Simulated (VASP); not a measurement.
Here is a VASP 6.6.1 calculation.

File INCAR:

```
ALGO     = Fast           # electronic algorithm
EDIFF    = 1E-7           # SCF threshold, eV
ENCUT    = 520            # plane-wave cutoff, eV
GGA      = PE             # functional
ISIF     = 2              # what is computed and relaxed
ISMEAR   = -1             # smearing method
LASPH    = T              # aspherical terms in the spheres
LCHARG   = F              # write CHGCAR
LREAL    = F              # projectors in reciprocal space
LWAVE    = F              # write WAVECAR
NBANDS   = 30             # bands
NELM     = 100            # most SCF steps
PREC     = Accurate       # precision mode
SIGMA    = 0.15           # smearing width, eV
```

The input KPOINTS:

```
k-points
0
Gamma
  10 10 10
```

POSCAR

```
AgAu3
1.0
    4.1240780235      0.0000000000      0.0000000000
    0.0000000000      4.1240780235      0.0000000000
    0.0000000000      0.0000000000      4.1240780235
Ag Au
1 3
Direct
    0.5000000000      0.5000000000      0.5000000000
    0.5000000000      0.0000000000      0.0000000000
    0.0000000000      0.5000000000      0.0000000000
    0.0000000000      0.0000000000      0.5000000000
```

Potentials or basis: VASP PAW PBE potentials, release 64 (Ag, Au).

Run with:

```console
$ cat potpaw_PBE.64/Ag/POTCAR potpaw_PBE.64/Au/POTCAR > POTCAR
$ mpirun -np 1 vasp_std > vasp.out
```

Question: Predict the band gap on the k mesh.

Answer: None (metal or under the smearing width).

Question: What does it give for the pressure?

Answer: 2.5 GPa.

The run has no spin-orbit coupling, so splittings on Au are missing.

Cost: the PBE single point behind this (4 atoms in its input) took 54 s (wall time) on one MPI rank of AMD EPYC 9R45 (Zen 5). The host was shared, so the time is rough.
